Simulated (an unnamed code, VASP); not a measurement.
# AlRu in two plane-wave programs, part 2 of 2

One calculation is typed for both programs; each brings its own data sets. How far apart do they land? The cell is taken from a series of runs on this material, whose earlier steps may have relaxed, scaled, displaced or heated it; both programs get it as it stands.

VASP 6.6.1 and the unnamed code.

So far: The structure; VASP: zone-centre phonons, LDA.

## (3) the unnamed code: zone-centre phonons, LDA

Level of this step: the unnamed code beside VASP: Kohn-Sham DFT, plane waves, LDA (unnamed code).

The unnamed code runs on its PAW soft_1 files.

The same cell, functional (in two slightly different forms), mesh and smearing now go to the unnamed code, which takes its cutoff from its data sets.

Input file input.yaml:

```yaml
crystal:
  lattice:
    - [2.9834490446, 0.0, 0.0]
    - [0.0, 2.9834490446, 0.0]
    - [0.0, 0.0, 2.8650292116]
  atoms:
    - { symbol: Al, position: [0.0, 0.0, 0.0] }
    - { symbol: Ru, position: [0.5, 0.5, 0.5] }
kpoints:
  mp_grid: { grid: [16, 16, 16] }
hamiltonian:
  xc: lda
  pseudopotentials: { kind: paw, paw: { folder: soft_1 }, xc_functional: pbe }
scf:
  occupations: { method: methfessel_paxton, width: 0.2 }
output:
  eigenvalues: true
phonons:
  method: dfpt
```

Run with:

```console
dft run input.yaml --threads 4 --pin off --max-ram 10240MiB --backend cpu --events-out ev --progress --plain --runs-dir out
```

Numbers of over 12 decimals in the logs are rounded to 6 here.

The program printed:

```text
zone centre: on kpoints.mp_grid the ground state, and the responses unless they are solved on pairs of k-points, stand on 729 of the mesh's 4096 k-points, reduced under 8 symmetry operations, with k and −k counted as one. Each operation leaves every solved displacement unchanged or reverses it
Engine: dft, aarch64-unknown-linux-gnu
Pseudopotentials: kind: paw
Pseudopotential: Al, paw, valence charge 3, recommended cutoff 420 eV (normal), soft_1/Al.paw
Pseudopotential: Ru, paw, valence charge 16, recommended cutoff 420 eV (normal), soft_1/Ru.paw
Functional definition: SPW92
  exchange = slater_x
  correlation = pw_c
Crystal: 2 atoms, lattice volume = 25.502 Å³
Basis set: ecut = 420 eV, 477 PW (Γ), exchange–correlation on 40×40×40 points (8 copies of the dense FFT grid, shifted against one another)
Bands: 14, of which v1, the nominal top of the filled ones, is band 10 counted from 1 (9 counted from 0)
Symmetry: 16 space group operations
k-points: 729 of 4096 (irreducible under 8 space group operations)
Non-local potential: Al, projectors of the file, l = 0: 2, l = 1: 2, l = 2: 1
Non-local potential: Ru, projectors of the file, l = 0: 3, l = 1: 2, l = 2: 2, l = 3: 1
PAW form: soft (Blöchl's): semilocal exchange-correlation on the pseudo side does not see the compensation charge
PAW frozen core: Al, regenerated for the run's functional, and the local potential with it (the file was generated under x = pbe(κ = 0.804, μ = 0.219515), c = pbe(β = 0.066725))
PAW frozen core: Ru, regenerated for the run's functional, and the local potential with it (the file was generated under x = pbe(κ = 0.804, μ = 0.219515), c = pbe(β = 0.066725))
PAW one-centre angular grid: Al, 110 points (default); XC on 64 Gauss nodes
PAW one-centre angular grid: Ru, 590 points (default); XC on 64 Gauss nodes
Initial density: superposition of atomic densities (chi_scale 0.1, normalization cell, long waves kept (reshape's long-wave potential 0.00 eV rms))
Initial wavefunctions: pseudopotential atomic-orbital guess
Functional: x = slater, c = lda
SCF iter   1: F=—  HF=-6273.534943 eV  |F-HF|=—  |Δ(HF+E_count)|=         —  Δρ=1.18e-1  dr2=4.11e0  ethr=3.10e-3  ⟨swp⟩=4.8  Hψ=50010  notcnv=0
preconditioner: auto → none  [metal: Δε(μ)=0.005 eV  Ē_g=9.135 eV  σ=0.200 eV  W_gap=0.02  n_scr=6 (ndim 8)  ℏωp=24.4 eV  f_vac=0.000  D(μ)=1.35/eV (n_scr^D=18)  sad-step TF]
SCF iter   2: F=—  HF=-6272.841514 eV  |F-HF|=—  |Δ(HF+E_count)|=   6.93e-1  S|Δr|=    0.00e0  Δρ=6.94e-2  dr2=1.50e0  ethr=3.10e-3  ⟨swp⟩=2.9  Hψ=23239  notcnv=0  defer=60
SCF iter   3: F=—  HF=-6272.479727 eV  |F-HF|=—  |Δ(HF+E_count)|=   3.62e-1  S|Δr|=    0.00e0  Δρ=4.06e-3  dr2=4.39e-3  ethr=3.10e-3  ⟨swp⟩=2.0  Hψ=16761  notcnv=0  defer=60
SCF iter   4: F=—  HF=-6272.479316 eV  |F-HF|=—  |Δ(HF+E_count)|=   4.12e-4  S|Δr|=    0.00e0  Δρ=5.06e-4  dr2=2.06e-5  ethr=2.31e-5  ⟨swp⟩=1.1  Hψ=16024  notcnv=0  defer=60
SCF iter   5: F=—  HF=-6272.479326 eV  |F-HF|=—  |Δ(HF+E_count)|=   1.08e-5  S|Δr|=    0.00e0  Δρ=5.10e-5  dr2=2.54e-7  ethr=1.08e-7  ⟨swp⟩=2.4  Hψ=16253  notcnv=0  defer=60
SCF iter   6: F=—  HF=-6272.479327 eV  |F-HF|=—  |Δ(HF+E_count)|=   7.38e-7  S|Δr|=    0.00e0  Δρ=7.13e-6  dr2=1.38e-8  ethr=1.34e-9  ⟨swp⟩=2.0  Hψ=16318  notcnv=0  defer=60
SCF iter   7: F=—  HF=-6272.479327 eV  |F-HF|=—  |Δ(HF+E_count)|=   4.03e-9  S|Δr|=    0.00e0  Δρ=1.92e-6  dr2=7.95e-10  ethr=7.27e-11  ⟨swp⟩=2.2  Hψ=14484  notcnv=0  defer=60
SCF iter   8: F=-6272.479327 eV  HF=-6272.479327 eV  |F-HF|=2.73e-12  |Δ(HF+E_count)|=  3.06e-10  S|Δr|=    0.00e0  Δρ=2.36e-7  dr2=7.32e-12  ethr=1.00e-12  ⟨swp⟩=4.5  Hψ=50297  notcnv=0
SCF 1 converged in 8 iterations: F = -6272.479327 eV  dr2 = 7.32e-12
  greatest PAW one-centre occupation: 1.000 electrons in one spin orbital (limit 2), on the Ru atom at site 1 (counted from 0), in its partial waves of l = 0
DFPT response loops at Γ: preconditioner auto → Kerker (q_TF=auto, 2.598 Å⁻¹) (partly filled bands, converged f_vac=0.000); β = 1.00, the filter's whole step (`scf.mixing.beta` (0.50) is not read by the response loops under this deck's `scf.mixing.preconditioner`; to damp them name `kerker` or `kerker_dos`, under which they read `scf.mixing.beta`, and type it under 1.00, their step now; both keys bind the ground state too); Broyden in place of MSR1
SCF converged after 8 iterations
Stability not checked: this state was not tested for a lower state beside it, because cold or Methfessel-Paxton smearing, or corrected tetrahedra, fill the levels in a way that the test cannot read (fill_not_monotonic; see scf.lower_state_search)
Free energy (F): -6272.479327 eV
Harris-Foulkes:  -6272.479327 eV  (|F-HF|=2.73e-12)
Internal energy: -6272.478115 eV  (E = F + TS)
E sigma→0 (E₀):  -6272.479024 eV
Entropy (-TS):   -0.001212 eV (-0.606 meV/atom)
Fermi energy:    16.709075 eV
--- Per-component energies (eV) ---
  E_band       = -109.979732
  E_kinetic    = 490.928612
  E_local      = -1772.248917  (includes V_loc(G=0)·N_el)
  E_nonlocal   = 432.034286
  E_hartree    = 641.504962
  E_xc         = -209.350234
  E_vxc        = -247.743643  (∫ρ·V_xc dr)
  E_paw        = -3829.194294  (= ΣΔE_a)
  E_vpaw       = -295.960574  (= ΣTr[D̂ρ^β])
  E_aug_tail   = 0.000609  (compensation charges beyond the density's cutoff)
  E_ewald      = -2026.780540
  E_core_change = 0.627401  (= ΣΔE_core)
  E_smearing   = -0.001212  (= −TS)
  E_closure    = -0.000000  (closes the sum)
  Σ components = -6272.479327   (vs F -6272.479327, Δ=0.00e0)
--- Band table (eV; the first three rows and the last of 729) ---
  k-point 0: bands = [... 6 lower, 12.8208, 16.7062, 16.9924, 16.9924, 22.5270, 22.5270, 23.8177, 27.7844]
  k-point 1: bands = [... 6 lower, 12.8662, 16.7188, 16.8673, 16.8673, 22.7021, 22.7021, 23.3513, 27.8652]
  k-point 2: bands = [... 6 lower, 12.9848, 16.5434, 16.5434, 16.7552, 22.3515, 23.1768, 23.1768, 27.3567]
  k-point 728: bands = [... 6 lower, 11.8523, 18.2697, 18.5770, 19.4805, 20.8301, 20.8301, 21.1085, 25.3243]
--- Phonons (Γ-DFPT): 4 representative perturbations + reference, on 729 of 4096 k-points (Σ response iterations 12) ---
  k mesh reduced under 8 symmetry operations, with k and −k counted as one. Each operation leaves every solved displacement unchanged or reverses it
  ASR residual: 1.378e-4 → 0.000e0 eV/Å²; symmetrization residual: 7.754e-7 eV/Å²
  ASR residual per site (eV/Å²): 1.85e-5 1.38e-4
  Γ frequencies (cm⁻¹): 0.00 0.00 0.00 324.52 334.45 334.45
  non-analytic LO–TO correction: not included (Born effective charges unavailable; polar crystals: no LO–TO splitting at Γ)
```

Run time: 23 s. Hardware: 4 threads of Arm Neoverse V1, shared host; peak memory 0.93 GiB.

## (4) Comparison

Known differences besides the potentials themselves: the two LDA forms differ slightly; the data sets hold 19 valence electrons in the unnamed code (on its PAW soft_1 files) and 17 in VASP; the cutoff is 420 eV in the unnamed code and 500 eV in VASP; VASP's log shows a relativistic correction to its local exchange, the unnamed code's none. Total energies have different zeros and are not compared.

The two programs side by side:

```csv
quantity,unnamed code,VASP,difference
optical mode 1 (cm⁻¹),324.5,327.2,-0.81 %
optical mode 2 to 3 (cm⁻¹),334.4,337.4,-0.86 %
```

Modes are paired by rising frequency, not by their patterns, so a pair may set unlike modes beside each other; they are those without the splitting of longitudinal modes.

## (5) What came out

* r.m.s. difference of the optical zone-centre modes, each program's sorted by frequency (zone-centre phonons, LDA): 2.8 cm⁻¹
* difference in optical mode 2 to 3 (zone-centre phonons, LDA): -0.9 %

In words: The r.m.s. difference of the optical zone-centre modes, each program's sorted by frequency is 2.8 cm⁻¹ (zone-centre phonons, LDA). The data sets hold unlike numbers of valence electrons (19 in the unnamed code and 17 in VASP), so part of the differences may come from the potentials. Among the rows given in per cent, the largest difference of the zone-centre phonons, LDA pair is in optical mode 2 to 3, -0.9 %. Such differences can come from data sets, numerical settings and the points named under the comparisons, not from the functional's error against experiment.

[Lines on the potential files, build, host, timing and source positions are cut from VASP's logs without a mark.]

[Logs are printed without paths, hosts, clocks, repeated set-up lines and the standing remarks that a program may print on its own settings, such as how far it seeks lower states.]

[Hosts, paths, dates, database ids (printed as entryN), source tags and the programs' standing remarks are cut or masked in the printed files.]

[VASP runs that did not converge can be left out without a line of their own.]
